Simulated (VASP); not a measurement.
## A VASP study of KScSe2 (PBE): structure first, properties next

What structure does KScSe2 take at this level, and what are its properties? The steps: rough relaxation of the start cell, relaxing cell and atoms (PBE), single point with fields (PBE), bands along the symmetry lines (PBE), total and projected DOS (PBE), band structure (TB-mBJ) and band structure (HSE06). The cell is invented: it takes the structure of a Materials Project entry for ScAgSe2 (space group 164 there), with some of its atoms replaced by other elements, volume scaled by an estimate. It may not be a known or stable phase.

Program: VASP 6.6.1. Level of theory: PBE; plane waves and PAW (Se, Sc_sv, K_sv), in the first sound run; inputs show where later runs differ. Results are calculated unless marked as measured.

## 1. Set-up

Before any relaxation, the start is as follows. Symmetry: P-3m1, No. 164, trigonal system. The conventional cell has a = 4.144 Å, b = 4.144 Å, c = 7.014 Å, α = 90.00°, β = 90.00°, γ = 120.00°. Nearest to Se lie 3 Sc at 2.89 Å and 3 K at 3.04 Å. Sc has 6 Se at 2.89 Å nearest. K has 6 Se at 3.04 Å nearest. It derives from ScAgSe2. it takes the structure of a Materials Project entry for ScAgSe2 (space group 164 there), with some of its atoms replaced by other elements, volume scaled by an estimate. Farther neighbours and most contacts between anions are not listed.

Structure file:

```
Se Sc K
1.0
     4.14379    0.00000    0.00000
    -2.07190    3.58863    0.00000
     0.00000    0.00000    7.01358
Se Sc K
2 1 1
Cartesian
  0.0000 2.3924 1.6280
  2.0719 1.1962 5.3856
  0.0000 0.0000 0.0000
  0.0000 0.0000 3.5068
```

## 2. Rough relaxation of the start cell

The start is only an estimate, so a cheap relaxation brings it near a minimum before any careful run. PBE, the usual starting point, adds the gradient of the density.

Contents of INCAR:

```
SYSTEM = KScSe2
PREC = Normal
ENCUT = 400
EDIFF = 1E-05
NELM = 60
ISMEAR = -1
SIGMA = 0.05
LREAL = .FALSE.
ALGO = Fast
GGA = PE
NBANDS = 22
LORBIT = 11
LWAVE = .FALSE.
LCHARG = .FALSE.
KPAR = 2
IBRION = 2
NSW = 40
ISIF = 3
EDIFFG = -0.04
```

Contents of POSCAR:

```
KScSe2
1.0
    4.1437900000      0.0000000000      0.0000000000
   -2.0718950000      3.5886270000      0.0000000000
    0.0000000000      0.0000000000      7.0135810000
Se Sc K
2 1 1
Direct
    0.3333333300      0.6666666700      0.2321215300
    0.6666666700      0.3333333300      0.7678784700
    0.0000000000      0.0000000000      0.0000000000
    0.0000000000      0.0000000000      0.5000000000
```

Contents of KPOINTS:

```
Automatic mesh
0
Gamma
5 5 3
0 0 0
```

PAW data sets: Se, Sc_sv and K_sv (PBE family, release 64).

Command:

```bash
$ mpirun -np 2 vasp_std
```

Output:

```text
[banner, memory and clock lines left out]
running    2 mpi-ranks, on    1 nodes
 distrk:  each k-point on    1 cores,    2 groups
 distr:  one band on    1 cores,    1 groups

 POSCAR found type information on POSCAR SeScK
 POSCAR found :  3 types and       4 ions
 LDA part: xc-table for (Slater+PW92), standard interpolation
 POSCAR, INCAR and KPOINTS ok, starting setup
 FFT: planning ... GRIDC
 FFT: planning ... GRID_SOFT
 FFT: planning ... GRID
 WAVECAR not read
 entering main loop
       N       E                     dE             d eps       ncg     rms          rms(c)
DAV:   1     0.263295733928E+03    0.26330E+03   -0.11879E+04   528   0.110E+03
DAV:   2     0.479471561117E+01   -0.25850E+03   -0.24485E+03   578   0.370E+02
DAV:   3    -0.221341648913E+02   -0.26929E+02   -0.26451E+02   948   0.103E+02
DAV:   4    -0.231407323513E+02   -0.10066E+01   -0.10032E+01   718   0.168E+01
DAV:   5    -0.232023299887E+02   -0.61598E-01   -0.61577E-01   860   0.357E+00    0.103E+01
RMM:   6    -0.198929000653E+02    0.33094E+01   -0.73100E+00   615   0.167E+01    0.514E+00
RMM:   7    -0.200617661630E+02   -0.16887E+00   -0.34771E+00   697   0.740E+00    0.316E+00
RMM:   8    -0.205899862861E+02   -0.52822E+00   -0.32056E+00   630   0.112E+01    0.388E+00
RMM:   9    -0.199064080940E+02    0.68358E+00   -0.11207E+00   596   0.887E+00    0.549E-01
RMM:  10    -0.199303810363E+02   -0.23973E-01   -0.28673E-01   681   0.224E+00    0.268E-01
RMM:  11    -0.199350137201E+02   -0.46327E-02   -0.49814E-02   716   0.878E-01    0.277E-01
RMM:  12    -0.199341127458E+02    0.90097E-03   -0.99939E-03   711   0.531E-01    0.131E-01
RMM:  13    -0.199341003358E+02    0.12410E-04   -0.47120E-03   675   0.416E-01    0.540E-02
RMM:  14    -0.199343809256E+02   -0.28059E-03   -0.28293E-03   683   0.208E-01    0.481E-02
RMM:  15    -0.199344588677E+02   -0.77942E-04   -0.14838E-03   605   0.155E-01    0.234E-02
RMM:  16    -0.199345713176E+02   -0.11245E-03   -0.10845E-03   539   0.116E-01    0.241E-02
RMM:  17    -0.199346313615E+02   -0.60044E-04   -0.73118E-04   515   0.989E-02    0.139E-02
RMM:  18    -0.199346814498E+02   -0.50088E-04   -0.58806E-04   531   0.955E-02    0.831E-03
RMM:  19    -0.199347223426E+02   -0.40893E-04   -0.43003E-04   493   0.746E-02    0.771E-03
RMM:  20    -0.199347536365E+02   -0.31294E-04   -0.32704E-04   476   0.650E-02    0.100E-02
RMM:  21    -0.199347764287E+02   -0.22792E-04   -0.24432E-04   448   0.552E-02    0.116E-02
RMM:  22    -0.199347917629E+02   -0.15334E-04   -0.16917E-04   428   0.481E-02    0.110E-02
RMM:  23    -0.199348070482E+02   -0.15285E-04   -0.15934E-04   425   0.449E-02    0.122E-02
RMM:  24    -0.199348150425E+02   -0.79943E-05   -0.81825E-05   383   0.354E-02
   1 F= -.19934815E+02 E0= -.19934815E+02  d E =-.199348E+02
 curvature:   0.00 expect dE= 0.000E+00 dE for cont linesearch  0.000E+00
 trial: gam= 0.00000 g(F)=  0.333E+00 g(S)=  0.130E+00 ort = 0.000E+00 (trialstep = 0.100E+01)
 search vector abs. value=  0.462E+00
 bond charge predicted
       N       E                     dE             d eps       ncg     rms          rms(c)
DAV:   1    -0.203961678061E+02   -0.46136E+00   -0.29364E+01   588   0.494E+01    0.335E+00
RMM:   2    -0.203724009429E+02    0.23767E-01   -0.11880E+00   671   0.982E+00    0.170E+00
RMM:   3    -0.203413320242E+02    0.31069E-01   -0.21044E-01   650   0.349E+00    0.767E-01
RMM:   4    -0.203315766562E+02    0.97554E-02   -0.50502E-02   699   0.153E+00    0.377E-01
RMM:   5    -0.203319418962E+02   -0.36524E-03   -0.80414E-03   691   0.590E-01    0.171E-01
RMM:   6    -0.203322348608E+02   -0.29296E-03   -0.33310E-03   726   0.305E-01    0.390E-02
RMM:   7    -0.203324040048E+02   -0.16914E-03   -0.16391E-03   674   0.197E-01    0.206E-02
RMM:   8    -0.203325089989E+02   -0.10499E-03   -0.10629E-03   578   0.138E-01    0.935E-03
RMM:   9    -0.203325838299E+02   -0.74831E-04   -0.77023E-04   526   0.107E-01    0.104E-02
RMM:  10    -0.203326368027E+02   -0.52973E-04   -0.55079E-04   501   0.845E-02    0.701E-03
RMM:  11    -0.203326783258E+02   -0.41523E-04   -0.42744E-04   496   0.750E-02    0.109E-02
RMM:  12    -0.203327061265E+02   -0.27801E-04   -0.29985E-04   479   0.630E-02    0.597E-03
RMM:  13    -0.203327289357E+02   -0.22809E-04   -0.24090E-04   471   0.579E-02    0.112E-02
RMM:  14    -0.203327480770E+02   -0.19141E-04   -0.19826E-04   443   0.493E-02    0.896E-03
RMM:  15    -0.203327604577E+02   -0.12381E-04   -0.13005E-04   410   0.432E-02    0.137E-02
RMM:  16    -0.203327695270E+02   -0.90692E-05   -0.10273E-04   401   0.377E-02    0.124E-02
RMM:  17    -0.203327773200E+02   -0.77931E-05   -0.87443E-05   395   0.351E-02
   2 F= -.20332777E+02 E0= -.20332777E+02  d E =-.397962E+00
[...]
3 F= -.20612901E+02 E0= -.20612901E+02  d E =-.678086E+00
[...]
4 F= -.20621785E+02 E0= -.20621785E+02  d E =-.686970E+00
[...]
5 F= -.20659748E+02 E0= -.20659748E+02  d E =-.379629E-01
[...]
6 F= -.20671392E+02 E0= -.20671392E+02  d E =-.496070E-01
 curvature:  -0.60 expect dE=-0.109E-02 dE for cont linesearch -0.163E-06
 trial: gam= 0.01245 g(F)=  0.401E-03 g(S)=  0.142E-02 ort =-0.200E-03 (trialstep = 0.126E+01)
 search vector abs. value=  0.184E-02
 bond charge predicted
       N       E                     dE             d eps       ncg     rms          rms(c)
DAV:   1    -0.206756345479E+02   -0.42503E-02   -0.24700E-01   664   0.571E+00    0.368E-01
RMM:   2    -0.206737059600E+02    0.19286E-02   -0.66132E-03   645   0.915E-01    0.189E-01
RMM:   3    -0.206730413127E+02    0.66465E-03   -0.41669E-03   628   0.495E-01    0.945E-02
RMM:   4    -0.206730196138E+02    0.21699E-04   -0.34377E-04   677   0.173E-01    0.325E-02
RMM:   5    -0.206730143416E+02    0.52722E-05   -0.69116E-05   519   0.840E-02
   7 F= -.20673014E+02 E0= -.20673014E+02  d E =-.162237E-02
 trial-energy change:   -0.001622  1 .order   -0.001612   -0.002305   -0.000918
 step:   2.1021(harm=  2.1021)  dis= 0.00714  next Energy=   -20.673308 (dE=-0.192E-02)
 reached required accuracy - stopping structural energy minimisation
```

The job ended after 48 s (2 MPI ranks of AMD EPYC 7R43, shared host; peak memory 0.24 GiB).

Lines that name or quote the potential files are left out of all logs, and their timing lines are given in words.

From OUTCAR (step 2):

```text
ion  position               nearest neighbor table
   1  0.333  0.667  0.232-   3 2.89   3 2.89   3 2.89   4 3.04   4 3.04   4 3.04
   2  0.667  0.333  0.768-   3 2.89   3 2.89   3 2.89   4 3.04   4 3.04   4 3.04
   3  0.000  0.000  0.000-   1 2.89   2 2.89   2 2.89   1 2.89   2 2.89   1 2.89   4 3.51   4 3.51

  LATTYP: Found a hexagonal cell.
 ALAT       =     4.1437900000
 C/A-ratio  =     1.6925522288

 Subroutine GETGRP returns: Found 12 space group operations
 (whereof 12 operations were pure point group operations)

The static configuration has the point symmetry D_3d.

 Found     12 irreducible k-points:

   k-points           NKPTS =     12   k-points in BZ     NKDIM =     12   number of bands    NBANDS=     22

   dimension x,y,z NGX =    20 NGY =   20 NGZ =   36
   dimension x,y,z NGXF=    40 NGYF=   40 NGZF=   72

   ENCUT  =  400.0 eV  29.40 Ry    5.42 a.u.   6.76  6.76 11.44*2*pi/ulx,y,z

   NELECT =      32.0000    total number of electrons

 k-points in reciprocal lattice and weights: Automatic mesh
   0.00000000  0.00000000  0.00000000       0.013
   0.20000000  0.00000000  0.00000000       0.080
   0.40000000  0.00000000  0.00000000       0.080
   0.20000000  0.20000000  0.00000000       0.080
   0.40000000  0.20000000  0.00000000       0.080
   0.00000000  0.00000000  0.33333333       0.027
   0.20000000  0.00000000  0.33333333       0.080
   0.00000000  0.20000000  0.33333333       0.080
   0.40000000  0.00000000  0.33333333       0.080
   0.00000000  0.40000000  0.33333333       0.080
   0.20000000  0.20000000  0.33333333       0.160
   0.40000000  0.20000000  0.33333333       0.160

 average (electrostatic) potential at core
       1 -54.9082       2 -54.9082       3 -49.1463       4 -35.1348

 E-fermi :   2.8196

 k-point     1 :       0.0000    0.0000    0.0000
  band No.  band energies     occupation
    ...
     12       0.4681      2.00000
     13       0.4681      2.00000
     14       1.4889      2.00000
     15       2.1288      2.00000
     16       2.1288      2.00000
     17       3.9010      0.00000
     18       4.0418      0.00000
     19       4.0418      0.00000
     20       5.1348      0.00000
     21       5.8932      0.00000
    ...

 k-point     2 :       0.2000    0.0000    0.0000
  band No.  band energies     occupation
    ...
     12      -0.1962      2.00000
     13       0.5149      2.00000
     14       0.5284      2.00000
     15       1.5171      2.00000
     16       1.5856      2.00000
     17       3.8683      0.00000
     18       4.3734      0.00000
     19       4.5195      0.00000
     20       5.3906      0.00000
     21       5.8349      0.00000
    ...

 k-point     3 :       0.4000    0.0000    0.0000
  band No.  band energies     occupation
    ...
     12      -0.6480      2.00000
     13       0.0096      2.00000
     14       0.5403      2.00000
     15       0.8308      2.00000
     16       1.0702      2.00000
     17       3.5765      0.00000
     18       4.7903      0.00000
     19       4.8856      0.00000
     20       5.6223      0.00000
     21       5.9638      0.00000
    ...

  Total        0.0572598      0.0572598     -0.0925493      0.0000000      0.0000000      0.0000000
  in kB        0.8539643      0.8539641     -1.3802673      0.0000000      0.0000000      0.0000000
  external PRESSURE =       0.1092203 kB  Pullay stress =       0.0000000 kB

  energy-cutoff  :      400.00
  volume of cell :      107.43
      direct lattice vectors                 reciprocal lattice vectors
     3.992285418 -0.000000000 -0.000000000     0.250483093  0.144616496 -0.000000000
    -1.996142709  3.457420230  0.000000000     0.000000000  0.289232993  0.000000000
     0.000000000 -0.000000000  7.782997061     0.000000000  0.000000000  0.128485208

 POSITION                                       TOTAL-FORCE (eV/Angst)
 -----------------------------------------------------------------------------------
     -0.00000      2.30495      1.51073        -0.000000      0.000000     -0.034300
      1.99614      1.15247      6.27227         0.000000     -0.000000      0.034300
      0.00000     -0.00000      7.78300         0.000000     -0.000000     -0.000000
     -1.99614      3.45742      3.89150         0.000000     -0.000000     -0.000000
 -----------------------------------------------------------------------------------
    total drift:                               -0.000000      0.000000      0.000000

  FREE ENERGIE OF THE ION-ELECTRON SYSTEM (eV)
  ---------------------------------------------------
  free  energy   TOTEN  =       -20.6730143416 eV

  energy  without entropy=      -20.6730142146  energy(sigma->0) =      -20.67301428

 reached required accuracy - stopping structural energy minimisation

 total charge
# of ion       s       p       d       tot
------------------------------------------
    1        1.438   2.456   0.011   3.905
    2        1.438   2.456   0.011   3.905
    3        2.181   6.142   0.925   9.247
    4        1.963   5.578   0.035   7.576
--------------------------------------------------
tot          7.019  16.633   0.981  24.633

[... 3 further parts left out ...]
```

CONTCAR:

```
KScSe2
   1.00000000000000
     3.9922854177626950   -0.0000000000000000   -0.0000000000000000
    -1.9961427088813475    3.4574202301495038    0.0000000000000000
     0.0000000000000000   -0.0000000000000000    7.7829970612944379
  Se              Sc              K
     2     1     1
Direct
     0.3333333300000021    0.6666666699999979    0.1941060751070272
     0.6666666699999979    0.3333333300000021    0.8058939248929727
     0.0000000000000000    0.0000000000000000    1.0000000000000000
     0.0000000000000000    1.0000000000000000    0.5000000000000000
```

The gap is read on the k-mesh alone, so it is an upper bound where the band edges lie off the mesh. This relaxation is a rough one on cheap settings, only to bring the start near its minimum. The run keeps the 12 symmetry operations of its start, so it cannot find a distortion of lower symmetry.

The steps of the relaxation:

```tsv
step	energy less that of the first step (eV)	largest force (eV/Å)	pressure (GPa)	volume (Å³)
1	0.0000	1.8570	-0.34	104.30
2	-0.3980	1.2736	0.31	103.38
3	-0.6781	0.2702	2.12	101.86
4	-0.6870	0.0450	2.83	101.39
5	-0.7249	0.1274	-1.12	110.23
6	-0.7366	0.0645	0.04	107.19
7	-0.7382	0.0343	0.01	107.43
```

```tsv
conventional cell, symmetrised	before	after	change
a (Å)	4.144	3.992	-3.7 %
b (Å)	4.144	3.992	-3.7 %
c (Å)	7.014	7.783	+11.0 %
volume (Å³/atom)	26.07	26.86	+3.0 %
```

The atoms that moved most (Å, as changes of fractional coordinates times the final cell):

```tsv
atom	dx	dy	dz	length
Se2	0.000	0.000	0.296	0.296
Se1	0.000	0.000	-0.296	0.296
```

Final coordinates:

```xyz
4
Lattice="3.9923 0.0000 0.0000 -1.9961 3.4574 0.0000 0.0000 0.0000 7.7830" Properties=species:S:1:pos:R:3 pbc="T T T"
Se    0.0000    2.3049    1.5107
Se    1.9961    1.1525    6.2723
Sc    0.0000    0.0000    0.0000
K     0.0000    0.0000    3.8915
```

A gap read on the k-mesh alone can miss the band edges.

Numbers from this step:

```yaml
electrons: 32
bands: 22
irreducible_k_points: 12
symmetry_operations: 12
free_energy_toten: -20.67 eV
fermi_energy: 2.820 eV
pressure: 0.01092 GPa
metallic: no
valence_top_at_k: 0, 0, 0
conduction_bottom_at_k: 0.4, 0, 0
least_direct_gap_at_k: 0, 0, 0
scf_cycles_over_all_ionic_steps: 99
gap_on_the_k_mesh: 1.448 eV
least_direct_gap_on_the_k_mesh: 1.772 eV
```

It ends with a largest force of 0.034 eV/Å and a pressure of 0.01 GPa.

(Part 1 of 5 ends here.)

[Lines on the potential files, build, host, timing and source positions are cut from VASP's logs without a mark.]

[Logs are printed without paths, hosts, clocks, repeated set-up lines and the standing remarks that a program may print on its own settings, such as how far it seeks lower states.]

[Hosts, paths, dates, database ids (printed as entryN), source tags and the programs' standing remarks are cut or masked in the printed files.]

[A measured line is paired with the nearest computed mode of its activity, which favours agreement.]

[In band tables of VASP the shares of atoms and orbitals are scaled to a sum of 1 inside the atoms' spheres.]
